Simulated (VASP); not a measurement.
# Al₃Ru₂: convergence, self-consistent run

Al₃Ru₂, P1 (no. 1), 40 atoms in the cell. R2SCAN; PAW potentials Ru_pv, Al (PBE set). VASP 6.6.1.

Wanted: energy within 2 meV/atom; forces within 0.01 eV/Å.

What the run is for: forces in a large cell; Accuracy asked: standard; Cell repeated: 2 × 2 × 2.

POSCAR:
```
Al3Ru2
1.0
   -3.0778017500      3.0778017500     14.2862040600
    3.0778017500     -3.0778017500     14.2862040600
    3.0778017500      3.0778017500    -14.2862040600
Ru Al
16 24
Direct
    0.1984630000      0.1939180000     -0.0052000000
    0.1962320000      0.1946000000      0.4945070000
    0.2014700000      0.7023640000      0.0096690000
    0.1996130000      0.6934720000      0.4983540000
    0.6939430000      0.1997530000      0.0039240000
    0.7058560000      0.2027040000      0.5179900000
    0.6977770000      0.6945640000     -0.0002680000
    0.6963050000      0.7010760000      0.5028380000
    0.3102560000      0.2990860000      0.0021230000
    0.3078750000      0.3007420000      0.5026590000
    0.2983580000      0.8023720000     -0.0015130000
    0.3058790000      0.7921520000      0.4948850000
    0.8075760000      0.3126000000      0.0117560000
    0.8051720000      0.2963320000      0.4970300000
    0.8067500000      0.7954520000     -0.0055650000
[... 12 lines left out ...]
    0.4036240000      0.9068400000      0.5050370000
    0.9053760000      0.4143950000      0.0153660000
    0.9045720000      0.4076730000      0.5047930000
    0.9083100000      0.9075380000      0.0097090000
    0.9042310000      0.9092200000      0.5072390000
    0.0021430000      0.0003800000      0.0002890000
    0.0089720000      0.0038680000      0.5114350000
   -0.0021990000      0.5026180000      0.0009360000
    0.0024380000      0.5017510000      0.5013400000
    0.4955660000     -0.0053960000     -0.0078790000
    0.4985210000      0.0074490000      0.5068670000
    0.5057740000      0.5025530000      0.0077020000
    0.4939100000      0.5071290000      0.5015820000
```

The series start from Plane-wave cutoff (eV): 280; Projection operators (LREAL): Auto, ROPT -0.00025; Precision mode (PREC): Normal; Parallel layout: defaults; Program: vasp_std; Bands a block (NSIM): NSIM=4; Data layout and linear algebra: defaults. Each series keeps the choices made before it, and each single choice may use up half of a tolerance.

## Plane-wave cutoff (eV)

| Plane-wave cutoff (eV) | Energy less reference (meV/atom) | Forces, largest deviation (eV/Å) | SCF iterations | Time (s) |
|---|---|---|---|---|
| 220 | 52.2 | 0.025 | 27 | 74 |
| 240 | 17.4 | 0.021 | 27 | 96 |
| 280 | -2.0 | 0.017 | 25 | 125 |
| 310 | -3.0 | 0.014 | 26 | 104 |
| 380 (reference) | 0.0 | 0.000 | 24 | 160 |

Chosen: 380; the next looser run is off by more than half of the tolerance, so convergence isn't shown beyond this value.

## Projection operators (LREAL)

| Projection operators (LREAL) | Energy less reference (meV/atom) | Forces, largest deviation (eV/Å) | SCF iterations | Time (s) |
|---|---|---|---|---|
| Auto, ROPT -0.005 | 3.0 | 0.121 | 22 | 115 |
| Auto, ROPT -0.002 | 0.0 | 0.030 | 24 | 122 |
| Auto, ROPT -0.001 | -1.2 | 0.005 | 24 | 118 |
| Auto, ROPT -0.0005 | -0.7 | 0.003 | 24 | 116 |
| Auto, ROPT -0.00025 | -0.4 | 0.002 | 24 | 160 |
| Auto, ROPT -0.0001 | -0.3 | 0.001 | 24 | 133 |
| False (reference) | 0.0 | 0.000 | 24 | 132 |

Chosen: Auto, ROPT -0.0005, the loosest value from which every tighter one stays within half of the tolerance.

## Precision mode (PREC)

| Precision mode (PREC) | Energy less reference (meV/atom) | Forces, largest deviation (eV/Å) | SCF iterations | Time (s) |
|---|---|---|---|---|
| SingleN | 0.0 | 0.107 | 24 | 184 |
| Normal | 0.1 | 0.004 | 24 | 116 |
| Accurate (reference) | 0.0 | 0.000 | 24 | 500 |

Chosen: Normal.

## Parallel layout

| Parallel layout | Energy less reference (meV/atom) | Forces, largest deviation (eV/Å) | SCF iterations | Time (s) |
|---|---|---|---|---|
| defaults | 0.0 | 0.000 | 24 | 116 |
| NCORE=2 | 0.0 | 0.001 | 26 | 141 |
| NCORE=4 | 0.0 | 0.003 | 26 | 118 |
| NCORE=8 | 0.0 | 0.001 | 26 | 111 |
| NPAR=2 | 0.0 | 0.003 | 26 | 113 |

Chosen: defaults; no other choice that stays within half of the tolerance saves 30 % of the time.

## Program

| Program | Energy less reference (meV/atom) | Forces, largest deviation (eV/Å) | SCF iterations | Time (s) |
|---|---|---|---|---|
| vasp_std | 0.0 | 0.000 | 24 | 116 |
| vasp_gam | 0.0 | 0.001 | 24 | 118 |

Chosen: vasp_std.

## Bands a block (NSIM)

| Bands a block (NSIM) | Energy less reference (meV/atom) | Forces, largest deviation (eV/Å) | SCF iterations | Time (s) |
|---|---|---|---|---|
| NSIM=4 | 0.0 | 0.000 | 24 | 116 |
| NSIM=1 | 0.0 | 0.000 | 24 | 117 |
| NSIM=2 | 0.0 | 0.000 | 24 | 108 |
| NSIM=8 | 0.0 | 0.001 | 23 | 133 |
| NSIM=16 | 0.0 | 0.001 | 23 | 266 |

Chosen: NSIM=4.

## All choices together

| Input | Energy less reference (meV/atom) | Forces, largest deviation (eV/Å) | Time (s) |
|---|---|---|---|
| the program's defaults (naive) | 55.0 | 0.104 | 32 |
| chosen settings | -0.7 | 0.004 | 116 |
| reference settings throughout | 0.0 | 0.000 | 579 |

The chosen settings stay within the tolerance of the reference run, but the reference itself isn't shown to be converged in: Plane-wave cutoff (eV).

## The input

INCAR:
```
METAGGA  = R2SCAN         # meta-GGA
ISMEAR   = 1              # smearing method
SIGMA    = 0.1            # smearing width, eV
LWAVE    = False          # write WAVECAR
LCHARG   = False          # write CHGCAR
ISIF     = 2              # what is computed and relaxed
ISYM     = 0            
PREC     = Normal         # precision mode
LASPH    = True           # aspherical terms in the spheres
LREAL    = Auto         
ALGO     = Normal         # electronic algorithm
EDIFF    = 1E-6           # SCF threshold, eV
NELM     = 120            # most SCF steps
GGA_COMPAT= False        
ENCUT    = 380            # plane-wave cutoff, eV
LMIXTAU  = True         
ROPT     = -0.0005 -0.0005
NSIM     = 4             
```

KPOINTS:
```
k-points
0
Gamma
  1 1 1
```

Commands:
```
cat potpaw_PBE.64/Ru_pv/POTCAR potpaw_PBE.64/Al/POTCAR > POTCAR
mpirun -np 8 vasp_std > vasp.out
```

Limits: Only the k mesh 1 × 1 × 1 was run, so its error is untested.

The chosen input took VASP 6.6.1 116 s on 8 cores (Intel Xeon Platinum 8488C (Sapphire Rapids)), a shared host.

## An input that fails: Gamma-only program on a mesh of k points

VASP's message: You are using the Gamma-point-only version with more than one k-point or some other non-Gamma k-point.

k mesh: 1 × 1 × 1 becomes 2 × 2 × 2.

Changes against the starting input:
```
- NELM = 120
+ NELM = 58
- vasp_std
+ vasp_gam
(KPOINTS)
-k-points
+Automatic mesh
-  1 1 1
+  2 2 2
+  0 0 0
```
